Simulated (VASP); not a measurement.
# GdAlO3 (Pm-3m) in VASP: notebook

The runs below take GdAlO3 through single point, relaxation of cell and atoms, with PBEsol.

Everything below comes from runs of VASP 6.6.1. Logs are shortened: lines on timing, memory, paths and dates and some standing lists are left out, and cuts for length are marked.

### 1 The cell of the first run

It takes space group Pm-3m (No. 221, cubic). Conventional cell: a = 3.697 Å, b = 3.697 Å, c = 3.697 Å, α = 90.00°, β = 90.00°, γ = 90.00°. Within 3.4 Å of Gd (site symmetry m-3m) lie 12 O at 2.61 Å and 8 Al at 3.20 Å. Al (site symmetry m-3m) has 6 O at 1.85 Å within 2.5 Å. O (site symmetry 4/mmm) has 2 Al at 1.85 Å within 2.5 Å.

### 2 Single point, PBEsol, collinear spin, ferromagnetic start

Contents of INCAR:

```
ALGO     = Normal         # electronic algorithm
EDIFF    = 1E-6           # SCF threshold, eV
ENCUT    = 520            # plane-wave cutoff, eV
GGA      = PS             # functional
ISIF     = 2              # what is computed and relaxed
ISMEAR   = -1             # smearing method
ISPIN    = 2              # spin polarisation
LASPH    = True           # aspherical terms in the spheres
LCHARG   = False          # write CHGCAR
LMAXMIX  = 6              # l up to which the mixer works
LORBIT   = 11             # projections on sites
LREAL    = False          # projectors in reciprocal space
LWAVE    = False          # write WAVECAR
MAGMOM   = 7 0 0 0 0      # initial moments
NBANDS   = 32             # bands
NELM     = 150            # most SCF steps
PREC     = Accurate       # precision mode
SIGMA    = 0.02           # smearing width, eV
```

Contents of KPOINTS:

```
k-points
0
Gamma
  6 6 6
```

Contents of POSCAR:

```
GdAlO3
1.0
    3.6967068442      0.0000000000      0.0000000000
    0.0000000000      3.6967068442      0.0000000000
    0.0000000000      0.0000000000      3.6967068442
Gd Al O
1 1 3
Direct
    0.0000000000      0.0000000000      0.0000000000
    0.5000000000      0.5000000000      0.5000000000
    0.0000000000      0.5000000000      0.5000000000
    0.5000000000      0.0000000000      0.5000000000
    0.5000000000      0.5000000000      0.0000000000
```

Potentials or basis: VASP PAW PBE potentials, release 64 (Gd, Al, O).

The run is started by

```sh
$ cat potpaw_PBE.64/Gd/POTCAR potpaw_PBE.64/Al/POTCAR potpaw_PBE.64/O/POTCAR > POTCAR
$ mpirun -np 1 vasp_std > vasp.out
```

OUTCAR:

```text
EDIFF = 1E-6
   ENCUT = 520
   GGA = PS
   ISIF = 2
   ISMEAR = -1
   ISPIN = 2
   LASPH = True
   LORBIT = 11
   LREAL = False
   NELM = 150
   PREC = Accurate

 ion  position               nearest neighbor table
   1  0.000  0.000  0.000-   3 2.61   4 2.61   5 2.61   3 2.61   4 2.61   3 2.61   5 2.61   3 2.61
                             4 2.61   5 2.61   4 2.61   5 2.61   2 3.20   2 3.20   2 3.20   2 3.20
   2  0.500  0.500  0.500-   3 1.85   4 1.85   5 1.85   5 1.85   4 1.85   3 1.85   1 3.20   1 3.20
                             1 3.20   1 3.20   1 3.20   1 3.20   1 3.20   1 3.20
   3  0.000  0.500  0.500-   2 1.85   2 1.85   1 2.61   1 2.61   1 2.61   1 2.61
   4  0.500  0.000  0.500-   2 1.85   2 1.85   1 2.61   1 2.61   1 2.61   1 2.61
   5  0.500  0.500  0.000-   2 1.85   2 1.85   1 2.61   1 2.61   1 2.61   1 2.61

  LATTYP: Found a simple cubic cell.
 ALAT       =     3.6967068442

  Lattice vectors:

 A1 = (   3.6967068442,   0.0000000000,   0.0000000000)
 A2 = (   0.0000000000,   3.6967068442,   0.0000000000)
 A3 = (   0.0000000000,   0.0000000000,   3.6967068442)

Analysis of symmetry for initial positions (statically):
=====================================================================
 Subroutine PRICEL returns:
 Original cell was already a primitive cell.

 Routine SETGRP: Setting up the symmetry group for a
 simple cubic supercell.

 Subroutine GETGRP returns: Found 48 space group operations
 (whereof 48 operations were pure point group operations)
 out of a pool of 48 trial point group operations.

The static configuration has the point symmetry O_h .

Analysis of symmetry for dynamics (positions and initial velocities):
=====================================================================
 Subroutine PRICEL returns:
 Original cell was already a primitive cell.

 Routine SETGRP: Setting up the symmetry group for a
 simple cubic supercell.

 Subroutine GETGRP returns: Found 48 space group operations
 (whereof 48 operations were pure point group operations)
 out of a pool of 48 trial point group operations.

The dynamic configuration has the point symmetry O_h .

Analysis of structural, dynamic, and magnetic symmetry:
=====================================================================
 Subroutine PRICEL returns:
 Original cell was already a primitive cell.

 Routine SETGRP: Setting up the symmetry group for a
 simple cubic supercell.

 Subroutine GETGRP returns: Found 48 space group operations
 (whereof 48 operations were pure point group operations)
[... 138 lines left out ...]
 NGX is ok and might be reduce to    28
   NGX = 13   NGY = 13   NGZ = 13

 number of electron      38.9999986 magnetization       6.9999481

 Free energy of the ion-electron system (eV)
  ---------------------------------------------------
  ext. energy  EPLUGINS =         0.00000000
  ---------------------------------------------------
  free energy    TOTEN  =       -48.28618625 eV

  energy without entropy =      -48.28618625  energy(sigma->0) =      -48.28618625

 E-fermi :   5.9268     XC(G=0): -12.4603

 val. band max:        5.4993731308   @ k =   0.5000   0.5000   0.5000
 cond. band min:       7.4553167542   @ k =   0.5000   0.0000   0.0000
 fundamental gap:      1.9559436235
 Fermi energy:         5.9267510017

 spin component 1

 k-point     1 :       0.0000    0.0000    0.0000
  band No.  band energies     occupation
      1     -38.2530      1.00000
      2     -15.5239      1.00000
      3     -15.5239      1.00000
      4     -15.5239      1.00000
      5     -13.6436      1.00000
      6     -10.9749      1.00000
[... 669 lines left out ...]
     30      18.7463      0.00000
     31      18.7463      0.00000
 Fermi energy:         5.9267510017

 spin component 2

 k-point     1 :       0.0000    0.0000    0.0000
  band No.  band energies     occupation
      1     -35.1666      1.00000
      2     -13.5938      1.00000
      3     -13.3562      1.00000
      4     -13.3562      1.00000
      5     -13.3562      1.00000
      6     -10.9564      1.00000
[... 669 lines left out ...]
     30      19.0142      0.00000
     31      19.0142      0.00000
 [bands above 31 left out]

------------------------ aborting loop because EDIFF is reached ----------------------------------------

  FORCE on cell =-STRESS in cart. coord.  units (eV):
  Direction    XX          YY          ZZ          XY          YZ          ZX
  --------------------------------------------------------------------------------------
  -------------------------------------------------------------------------------------
  Total        0.0424805      0.0424805      0.0424805      0.0000000     -0.0000000      0.0000000
  in kB        1.3472732      1.3472732      1.3472732      0.0000000     -0.0000000      0.0000000
  external PRESSURE =       1.3472732 kB  Pullay stress =       0.0000000 kB

 VOLUME and BASIS-vectors are now :
 -----------------------------------------------------------------------------
  energy-cutoff  :      520.00
  volume of cell :       50.52
      direct lattice vectors                 reciprocal lattice vectors
     3.696706844  0.000000000  0.000000000     0.270511036  0.000000000  0.000000000
     0.000000000  3.696706844  0.000000000     0.000000000  0.270511036  0.000000000
     0.000000000  0.000000000  3.696706844     0.000000000  0.000000000  0.270511036

 POSITION                                       TOTAL-FORCE (eV/Angst)
 -----------------------------------------------------------------------------------
      0.00000      0.00000      0.00000         0.000000      0.000000      0.000000
      1.84835      1.84835      1.84835         0.000000      0.000000      0.000000
      0.00000      1.84835      1.84835         0.000000      0.000000      0.000000
      1.84835      0.00000      1.84835         0.000000      0.000000      0.000000
      1.84835      1.84835      0.00000         0.000000      0.000000      0.000000
 -----------------------------------------------------------------------------------
    total drift:                               -0.000000      0.000000      0.000000

  FREE ENERGIE OF THE ION-ELECTRON SYSTEM (eV)
  ---------------------------------------------------
  free  energy   TOTEN  =       -48.2861862550 eV

  energy  without entropy=      -48.2861862550  energy(sigma->0) =      -48.28618625

 total charge

# of ion       s       p       d       f       tot
--------------------------------------------------
    1        2.010   5.621   0.388   7.036  15.055
    2        0.320   0.454   0.000   0.000   0.774
    3        1.550   3.560   0.000   0.000   5.110
    4        1.550   3.560   0.000   0.000   5.110
    5        1.550   3.560   0.000   0.000   5.110
--------------------------------------------------
tot          6.980  16.756   0.388   7.036  31.160

 magnetization (x)

# of ion       s       p       d       f       tot
--------------------------------------------------
    1       -0.008  -0.078   0.036   6.829   6.778
    2       -0.000  -0.000   0.000   0.000  -0.000
    3        0.001   0.007   0.000   0.000   0.007
    4        0.001   0.007   0.000   0.000   0.007
    5        0.001   0.007   0.000   0.000   0.007
--------------------------------------------------
tot         -0.005  -0.059   0.036   6.829   6.800
```

stdout:

```text
POSCAR found type information on POSCAR GdAlO
 POSCAR found :  3 types and       5 ions
 scaLAPACK will be used
 -----------------------------------------------------------------------------
|                                                                             |
|                                                                             |
|     You enforced a specific xc type in the INCAR file but a different       |
|     I HOPE YOU KNOW WHAT YOU ARE DOING!                                     |
|                                                                             |
 -----------------------------------------------------------------------------

 LDA part: xc-table for (Slater+PW92), standard interpolation
 POSCAR, INCAR and KPOINTS ok, starting setup
 FFT: planning ... GRIDC
 FFT: planning ... GRID_SOFT
 FFT: planning ... GRID
 WAVECAR not read
 entering main loop
```

Run time: 49 s. Hardware: 1 thread of Intel Xeon Platinum 8559C (Emerald Rapids), shared host; peak memory 0.21 GiB.

What came out:

```yaml
Free_energy: -48.2862 eV
Pressure: 0.1 GPa
Band_gap_on_the_k_mesh: 1.96 eV, indirect (least direct gap 2.01 eV)
Net_moment: 7.00 μB per cell
Site_moments: Gd +6.78; Al -0.00; O +0.01 μB
Valence_electrons_inside_the_program's_atomic_spheres: Gd 15.05; Al 0.77; O 5.11
```

Caveat: the PAW data sets were made with another functional, which shifts forces and pressure a little; spin-orbit coupling is left out, which moves the levels of the heavy elements; a cell with one magnetic atom can't hold antiferromagnetic order, which such compounds often take; without U or exact exchange the f levels are misplaced, which can shift volumes. A k mesh can miss the band edges.

### 3 Relaxation of cell and atoms, PBEsol, collinear spin, ferromagnetic start

This run uses another cell than the first one, of 10.42 Å³/atom, 1.032 times its volume.

Contents of INCAR:

```
PREC = Accurate
ENCUT = 600
EDIFF = 1E-6
ISMEAR = -1
SIGMA = 0.02
LREAL = False
LASPH = True
NELM = 150
ALGO = Normal
ISIF = 3
LWAVE = False
LCHARG = False
ISPIN = 2
MAGMOM = 7 0 0 0 0
LORBIT = 11
LMAXMIX = 6
GGA = PS
IBRION = 2
NSW = 80
EDIFFG = -0.01
```

Contents of KPOINTS:

```
Automatic mesh
0
Gamma
  6 6 6
```

POSCAR: that of step 2 with these lines changed.

```diff
@@ -2,5 +2,5 @@
 1.0
-    3.6967068442      0.0000000000      0.0000000000
-    0.0000000000      3.6967068442      0.0000000000
-    0.0000000000      0.0000000000      3.6967068442
+    3.7353300000      0.0000000000      0.0000000000
+    0.0000000000      3.7353300000      0.0000000000
+    0.0000000000      0.0000000000      3.7353300000
 Gd Al O
```

Potentials or basis: VASP PAW PBE potentials, release 64 (Gd, Al, O).

The run is started by

```sh
$ cat potpaw_PBE.64/Gd/POTCAR potpaw_PBE.64/Al/POTCAR potpaw_PBE.64/O/POTCAR > POTCAR
$ mpirun -np 1 vasp_std > vasp.out
```

Wall time 2.3 min (1 thread of Intel Xeon Platinum 8559C (Emerald Rapids), shared host); peak memory 0.24 GiB.

Results (log left out):

```
Free energy                                           : -48.3000 eV
Relaxed volume                                        : 10.10 Å³/atom
Relaxed cell                                          : a = 3.697 Å, b = 3.697 Å, c = 3.697 Å, α = 90.00°, β = 90.00°, γ = 90.00°
Space group after relaxing (to 0.05 Å)                : Pm-3m (No. 221)
Energy gained by relaxing                             : 6.6 meV/atom
Ionic steps                                           : 3
Pressure after relaxing                               : 0.0 GPa
Band gap on the k mesh                                : 1.96 eV, indirect (least direct gap 2.02 eV)
Net moment                                            : 7.00 μB per cell
Site moments                                          : Gd +6.78; Al -0.00; O +0.01 μB
Valence electrons inside the program's atomic spheres : Gd 15.05; Al 0.77; O 5.11
```

Step by step:
```csv
step,energy change (eV),largest force (eV/Å),pressure (GPa),volume (Å³)
1,0.0000,0.0000,-6.37,52.12
2,-0.0034,0.0000,6.67,49.05
3,-0.0328,0.0000,-0.03,50.51
```

Final structure:
```
Gd Al O
1.0
     3.69656    0.00000    0.00000
     0.00000    3.69656    0.00000
     0.00000    0.00000    3.69656
Gd Al O
1 1 3
Direct
  0.00000 0.00000 0.00000
  0.50000 0.50000 0.50000
  0.00000 0.50000 0.50000
  0.50000 0.00000 0.50000
  0.50000 0.50000 0.00000
```

Levels at points of the mesh, in eV from the valence-band top:
Spin up:
| k point | band 20 | band 21 | band 22 | band 23 | band 24 | band 25 | band 26 | band 27 |
| --- | --- | --- | --- | --- | --- | --- | --- | --- |
| (0.00, 0.00, 0.00) | -1.23 | -0.66 | -0.66 | -0.66 | 2.64 | 2.64 | 4.70 | 4.70 |
| (0.50, 0.00, 0.00) | -1.92 | -1.92 | -1.52 | -1.52 | 5.20 | 5.26 | 5.49 | 7.64 |
| (0.50, 0.50, 0.00) | -2.08 | -2.08 | -1.95 | -0.39 | 5.67 | 5.72 | 7.58 | 7.59 |
| (0.50, 0.50, 0.50) | -1.91 | 0.00 | 0.00 | 0.00 | 4.73 | 4.73 | 4.73 | 6.91 |
Spin down:
```csv
k point,band 14,band 15,band 16,band 17,band 18,band 19
"(0.00, 0.00, 0.00)",-0.65,-0.65,-0.65,2.08,2.21,2.21
"(0.50, 0.00, 0.00)",-2.38,-1.46,-1.46,1.96,2.02,2.08
"(0.50, 0.50, 0.00)",-2.21,-1.94,-0.34,1.97,1.97,2.08
"(0.50, 0.50, 0.50)",-0.34,-0.34,-0.34,2.02,2.02,2.02
```

Caveat: the PAW data sets were made with another functional, which shifts forces and pressure a little; spin-orbit coupling is left out, which moves the levels of the heavy elements; a cell with one magnetic atom can't hold antiferromagnetic order, which such compounds often take; without U or exact exchange the f levels are misplaced, which can shift volumes.
